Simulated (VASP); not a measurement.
# Pt3Rh (Pm-3m) in VASP: further runs

Runs on Pt3Rh. Level: PBEsol. Tasks: single point.

Program: VASP 6.6.1. These are calculated values, not measurements. Logs are shortened: lines on timing, memory, paths and dates and some standing lists are left out, and cuts for length are marked.

## (1) The undisturbed crystal

It takes space group Pm-3m (No. 221, cubic). Conventional cell: a = 3.910 Å, b = 3.910 Å, c = 3.910 Å, α = 90.00°, β = 90.00°, γ = 90.00°. Around Pt (site symmetry 4/mmm) lie 8 Pt at 2.76 Å and 4 Rh at 2.76 Å. Rh (site symmetry m-3m) is surrounded by 12 Pt at 2.76 Å.

The cell comes from a database or a generator and needn't be the stable form of this composition.

## (2) Single point, PBEsol (volume scaled by 1.02)

INCAR

```
SYSTEM = Pt3Rh
  PREC = Accurate
  ENCUT = 520
  EDIFF = 1E-7
  ISMEAR = -1
  SIGMA = 0.05
  LREAL = .FALSE.
  LASPH = .TRUE.
  NELM = 60
  ALGO = Normal
  ISIF = 2
  LWAVE = .FALSE.
  LCHARG = .TRUE.
  GGA = PS
  LELF = .TRUE.
  LVHAR = .TRUE.
  NBANDS = 30
```

KPOINTS

```
Automatic mesh
0
G
  7 7 7
  0 0 0
```

POSCAR

```
Pt3Rh
1.0
    3.9357629163      0.0000000000      0.0000000000
    0.0000000000      3.9357629163      0.0000000000
    0.0000000000      0.0000000000      3.9357629163
Pt Rh
3 1
Direct
    0.0000000000      0.0000000000      0.5000000000
    0.0000000000      0.5000000000      0.0000000000
    0.5000000000      0.0000000000      0.0000000000
    0.5000000000      0.5000000000      0.5000000000
```

Potentials or basis: VASP PAW PBE potentials, release 64 (Pt, Rh_pv).

Command:

```bash
cat potpaw_PBE.64/Pt/POTCAR potpaw_PBE.64/Rh_pv/POTCAR > POTCAR
mpirun -np 1 vasp_std > vasp.out
```

OUTCAR:

```text
SYSTEM = Pt3Rh
   PREC = Accurate
   ENCUT = 520
   EDIFF = 1E-7
   ISMEAR = -1
   LREAL = .FALSE.
   LASPH = .TRUE.
   NELM = 60
   ISIF = 2
   GGA = PS

 ion  position               nearest neighbor table
   1  0.000  0.000  0.500-   2 2.78   3 2.78   4 2.78   2 2.78   3 2.78   2 2.78   4 2.78   2 2.78
                             3 2.78   4 2.78   3 2.78   4 2.78
   2  0.000  0.500  0.000-   1 2.78   3 2.78   4 2.78   1 2.78   4 2.78   1 2.78   3 2.78   1 2.78
                             3 2.78   4 2.78   4 2.78   3 2.78
   3  0.500  0.000  0.000-   1 2.78   2 2.78   4 2.78   1 2.78   4 2.78   2 2.78   4 2.78   4 2.78
                             1 2.78   2 2.78   1 2.78   2 2.78
   4  0.500  0.500  0.500-   1 2.78   2 2.78   3 2.78   2 2.78   3 2.78   1 2.78   3 2.78   3 2.78
                             1 2.78   2 2.78   2 2.78   1 2.78

  LATTYP: Found a simple cubic cell.
 ALAT       =     3.9357629163

  Lattice vectors:

 A1 = (   3.9357629163,   0.0000000000,   0.0000000000)
 A2 = (   0.0000000000,   3.9357629163,   0.0000000000)
 A3 = (   0.0000000000,   0.0000000000,   3.9357629163)

Analysis of symmetry for initial positions (statically):
=====================================================================
 Subroutine PRICEL returns:
 Original cell was already a primitive cell.

 Routine SETGRP: Setting up the symmetry group for a
 simple cubic supercell.

 Subroutine GETGRP returns: Found 48 space group operations
 (whereof 48 operations were pure point group operations)
 out of a pool of 48 trial point group operations.

The static configuration has the point symmetry O_h .

Analysis of symmetry for dynamics (positions and initial velocities):
=====================================================================
 Subroutine PRICEL returns:
 Original cell was already a primitive cell.

 Routine SETGRP: Setting up the symmetry group for a
 simple cubic supercell.

 Subroutine GETGRP returns: Found 48 space group operations
 (whereof 48 operations were pure point group operations)
 out of a pool of 48 trial point group operations.

The dynamic configuration has the point symmetry O_h .

 Subroutine INISYM returns: Found 48 space group operations
 (whereof 48 operations are pure point group operations),
 and found     1 'primitive' translations

----------------------------------------------------------------------------------------

                                     Primitive cell

  volume of cell :      60.9659

  direct lattice vectors                    reciprocal lattice vectors
     3.935762916  0.000000000  0.000000000     0.254080345  0.000000000  0.000000000
     0.000000000  3.935762916  0.000000000     0.000000000  0.254080345  0.000000000
     0.000000000  0.000000000  3.935762916     0.000000000  0.000000000  0.254080345

  length of vectors
     3.935762916  3.935762916  3.935762916     0.254080345  0.254080345  0.254080345

  position of ions in fractional coordinates (direct lattice)
     0.000000000  0.000000000  0.500000000
     0.000000000  0.500000000  0.000000000
     0.500000000  0.000000000  0.000000000
     0.500000000  0.500000000  0.500000000

  ion indices of the primitive-cell ions
   primitive index   ion index
                 1           1
                 2           2
                 3           3
                 4           4

----------------------------------------------------------------------------------------

 KPOINTS: Automatic mesh

Automatic generation of k-mesh.
 Grid dimensions read from file:
 generate k-points for:    7    7    7

 Generating k-lattice:

  Cartesian coordinates                     Fractional coordinates (reciprocal lattice)
     0.036297192  0.000000000  0.000000000     0.142857143  0.000000000  0.000000000
     0.000000000  0.036297192  0.000000000     0.000000000  0.142857143  0.000000000
     0.000000000  0.000000000  0.036297192     0.000000000  0.000000000  0.142857143

  Length of vectors
     0.036297192  0.036297192  0.036297192

  Shift w.r.t. Gamma in fractional coordinates (k-lattice)
     0.000000000  0.000000000  0.000000000

 Subroutine IBZKPT returns following result:
 ===========================================

 Found     20 irreducible k-points:

 Following reciprocal coordinates:
            Coordinates               Weight
  0.000000  0.000000  0.000000      1.000000
  0.142857  0.000000  0.000000      6.000000
  0.285714  0.000000  0.000000      6.000000
  0.428571  0.000000  0.000000      6.000000
  0.142857  0.142857  0.000000     12.000000
  0.285714  0.142857  0.000000     24.000000
[... 12 lines left out ...]
  0.428571  0.428571  0.285714     24.000000
  0.428571  0.428571  0.428571      8.000000
   k-points           NKPTS =     20   k-points in BZ     NKDIM =     20   number of bands    NBANDS=     30
   number of dos      NEDOS =    301   number of ions     NIONS =      4
   total plane-waves  NPLWV =  27000
   dimension x,y,z NGX =    30 NGY =   30 NGZ =   30
   dimension x,y,z NGXF=    60 NGYF=   60 NGZF=   60
   ions per type =               3   1
   NGX,Y,Z   is equivalent  to a cutoff of  12.67, 12.67, 12.67 a.u.
   NGXF,Y,Z  is equivalent  to a cutoff of  25.34, 25.34, 25.34 a.u.
 SYSTEM =  Pt3Rh
   PREC   = accura    normal or accurate (medium, high low for compatibility)
   ISTART =      0    job   : 0-new  1-cont  2-samecut
   ICHARG =      2    charge: 1-file 2-atom 10-const
   ISPIN  =      1    spin polarized calculation?
   LNONCOLLINEAR =      F non collinear calculations
   LSORBIT =      F    spin-orbit coupling
   LASPH  =      T    aspherical Exc in radial PAW
   ENCUT  =  520.0 eV  38.22 Ry    6.18 a.u.   7.32  7.32  7.32*2*pi/ulx,y,z
   NELM   =     60;   NELMIN=  2; NELMDL= -5     # of ELM steps
   EDIFF  = 0.1E-06   stopping-criterion for ELM
   LREAL  =      F    real-space projection
   EDIFFG = 0.1E-05   stopping-criterion for IOM
   NSW    =      0    number of steps for IOM
   IBRION =     -1    ionic relax: 0-MD 1-quasi-New 2-CG
   NFREE  =      0    steps in history (QN), initial steepest desc. (CG)
   ISIF   =      2    stress and relaxation
   ISYM   =      2    0-nonsym 1-usesym 2-fastsym
   POTIM  = 0.5000    time-step for ionic-motion
   TEBEG  =    0.0;   TEEND  =   0.0 temperature during run
   PSTRESS=    0.0 pullay stress
   NELECT =      45.0000    total number of electrons
   NUPDOWN=      -1.0000    fix difference up-down
   EMIN   =  10.00;   EMAX   =-10.00  energy-range for DOS
   EFERMI =   0.00;   METHOD = LEGACY
   ISMEAR =    -1;   SIGMA  =   0.05  broadening in eV -4-tet -1-fermi 0-gaus
   EFERMI_NEDOS =   21; number of points for ismear=-14 and -15
   IALGO  =     38    algorithm
   IMIX   =      4    mixing-type and parameters
     AMIX     =   0.40;   BMIX     =  1.00
     AMIX_MAG =   1.60;   BMIX_MAG =  1.00
  volume/ion in A,a.u.               =      15.24       102.85
  Fermi-wavevector in a.u.,A,eV,Ry     =   1.479506  2.795861 29.782311  2.188938
  Thomas-Fermi vector in A             =   2.593655
   LORBIT       =      0    0 simple, 1 ext, 2 COOP (PROOUT), +10 PAW based schemes
   GGA     = PS    functional components
   LHFCALC =     F    Hartree Fock is set to
   AEXX    =    0.0000 exact exchange contribution
   IVDW    =     0    specifies the selected vdW correction
   LEPSILON=     F    determine dielectric tensor
   LRPA    =     F    only Hartree local field effects (RPA)
 non-spin polarized calculation
  energy-cutoff  :      520.00
  volume of cell :       60.97
 maximum number of plane-waves:      1659
 NGX is ok and might be reduce to    30
   NGX = 15   NGY = 15   NGZ = 15

 number of electron      44.9999998 magnetization

 Free energy of the ion-electron system (eV)
  ---------------------------------------------------
  ext. energy  EPLUGINS =         0.00000000
  ---------------------------------------------------
  free energy    TOTEN  =       -29.02952297 eV

  energy without entropy =      -28.96276517  energy(sigma->0) =      -28.99614407

 E-fermi :  10.6598     XC(G=0): -13.5682

 val. band max:       10.6562124860   @ k =   0.4286   0.4286   0.4286
 cond. band min:      10.6603786170   @ k =   0.4286   0.2857   0.0000
 fundamental gap:      0.0041661310
 Fermi energy:        10.6597766704

 k-point     1 :       0.0000    0.0000    0.0000
  band No.  band energies     occupation
      1     -35.6086      2.00000
      2     -35.6086      2.00000
      3     -35.6086      2.00000
      4       1.0820      2.00000
      5       3.8922      2.00000
      6       4.1229      2.00000
[... 22 lines left out ...]
     29      19.2580      0.00000
     30      21.5666      0.00000

 k-point     2 :       0.1429    0.0000    0.0000
  band No.  band energies     occupation
      1     -35.6099      2.00000
      2     -35.6088      2.00000
      3     -35.6088      2.00000
      4       1.3453      2.00000
      5       4.0527      2.00000
      6       4.2413      2.00000
[... 22 lines left out ...]
     29      19.8350      0.00000
     30      22.0134      0.00000

 k-point     3 :       0.2857    0.0000    0.0000
  band No.  band energies     occupation
      1     -35.6129      2.00000
      2     -35.6093      2.00000
      3     -35.6093      2.00000
      4       2.0906      2.00000
      5       4.3594      2.00000
      6       4.6011      2.00000
[... 22 lines left out ...]
     29      19.5173      0.00000
     30      21.2225      0.00000

 k-point     4 :       0.4286    0.0000    0.0000
  band No.  band energies     occupation
      1     -35.6152      2.00000
      2     -35.6097      2.00000
      3     -35.6097      2.00000
      4       3.0892      2.00000
      5       4.3204      2.00000
      6       5.0521      2.00000
[... 484 lines left out ...]
     29      17.1783      0.00000
     30      19.5994      0.00000

 k-point    19 :       0.4286    0.4286    0.2857
  band No.  band energies     occupation
      1     -35.6129      2.00000
      2     -35.6125      2.00000
      3     -35.6114      2.00000
      4       3.8665      2.00000
      5       4.1613      2.00000
      6       4.2913      2.00000
[... 22 lines left out ...]
     29      17.5686      0.00000
     30      18.3173      0.00000

 k-point    20 :       0.4286    0.4286    0.4286
  band No.  band energies     occupation
      1     -35.6123      2.00000
      2     -35.6119      2.00000
      3     -35.6119      2.00000
      4       3.7185      2.00000
      5       3.8699      2.00000
      6       3.8699      2.00000
[... 22 lines left out ...]
     29      16.3863      0.00000
     30      17.1097      0.00000

------------------------ aborting loop because EDIFF is reached ----------------------------------------

  FORCE on cell =-STRESS in cart. coord.  units (eV):
  Direction    XX          YY          ZZ          XY          YZ          ZX
  --------------------------------------------------------------------------------------
  -------------------------------------------------------------------------------------
  Total       -4.1054930     -4.1054930     -4.1054930      0.0000000      0.0000000     -0.0000000
  in kB     -107.8919676   -107.8919676   -107.8919676      0.0000000      0.0000000     -0.0000000
  external PRESSURE =    -107.8919676 kB  Pullay stress =       0.0000000 kB

 VOLUME and BASIS-vectors are now :
 -----------------------------------------------------------------------------
  energy-cutoff  :      520.00
  volume of cell :       60.97
      direct lattice vectors                 reciprocal lattice vectors
     3.935762916  0.000000000  0.000000000     0.254080345  0.000000000  0.000000000
     0.000000000  3.935762916  0.000000000     0.000000000  0.254080345  0.000000000
     0.000000000  0.000000000  3.935762916     0.000000000  0.000000000  0.254080345

 POSITION                                       TOTAL-FORCE (eV/Angst)
 -----------------------------------------------------------------------------------
      0.00000      0.00000      1.96788         0.000000      0.000000      0.000000
      0.00000      1.96788      0.00000         0.000000      0.000000      0.000000
      1.96788      0.00000      0.00000         0.000000      0.000000      0.000000
      1.96788      1.96788      1.96788         0.000000      0.000000      0.000000
 -----------------------------------------------------------------------------------
    total drift:                                0.000000     -0.000000      0.000000

  FREE ENERGIE OF THE ION-ELECTRON SYSTEM (eV)
  ---------------------------------------------------
  free  energy   TOTEN  =       -29.0295229737 eV

  energy  without entropy=      -28.9627651666  energy(sigma->0) =      -28.99614407
```

It took 20 s on 1 thread of AMD EPYC 9R45 (Zen 5), shared host; peak memory 0.15 GiB.

What came out:

* Free energy: -29.0295 eV
* Pressure: -10.8 GPa
* Band gap on the k mesh: none (metal or under the smearing width)

Levels at points of the mesh, in eV from the Fermi level:
```tsv
k point	band 19	band 20	band 21	band 22	band 23	band 24	band 25	band 26
(0.00, 0.00, 0.00)	0.44	0.44	0.44	0.69	0.69	0.69	2.05	2.05
```

Caveat: the PAW data sets were made with another functional, which shifts forces and pressure a little. Spin-orbit coupling is left out, which matters for the levels of Pt.

## (3) Single point, PBEsol (volume scaled by 1.04)

INCAR

```
SYSTEM = Pt3Rh
PREC = Accurate
ENCUT = 520
EDIFF = 1E-6
ISMEAR = -1
SIGMA = 0.05
LREAL = .False.
LASPH = .True.
NELM = 80
ALGO = Normal
ISIF = 2
LWAVE = .False.
LCHARG = .True.
GGA = PS
LELF = .True.
LVHAR = .True.
NBANDS = 30
```

KPOINTS

```
Automatic mesh
0
Gamma
  7 7 7
  0 0 0
```

POSCAR

```
Pt3Rh
1.0
    3.9613205345      0.0000000000      0.0000000000
    0.0000000000      3.9613205345      0.0000000000
    0.0000000000      0.0000000000      3.9613205345
Pt Rh
3 1
Direct
    0.0000000000      0.0000000000      0.5000000000
    0.0000000000      0.5000000000      0.0000000000
    0.5000000000      0.0000000000      0.0000000000
    0.5000000000      0.5000000000      0.5000000000
```

Potentials or basis: VASP PAW PBE potentials, release 64 (Pt, Rh_pv).

Command:

```bash
cat potpaw_PBE.64/Pt/POTCAR potpaw_PBE.64/Rh_pv/POTCAR > POTCAR
mpirun -np 1 vasp_std > vasp.out
```

Wall time 20 s (1 thread of AMD EPYC 9R45 (Zen 5), shared host); peak memory 0.15 GiB.

It converged, with:

```yaml
Free_energy: -28.9338 eV
Pressure: -15.0 GPa
Band_gap_on_the_k_mesh: none (metal or under the smearing width)
```

Levels at points of the mesh, in eV from the Fermi level:
```csv
k point,band 18,band 19,band 20,band 21,band 22,band 23,band 24,band 25,band 26,band 27
"(0.00, 0.00, 0.00)",0.21,0.42,0.42,0.42,0.67,0.67,0.67,2.08,2.08,2.08
```

Caveat: so large a pressure means that the cell lies far from this level's equilibrium, or that cutoff or potentials fall short; the potentials were made for another functional, which shifts forces and pressure.

[end of part 1 of 3]
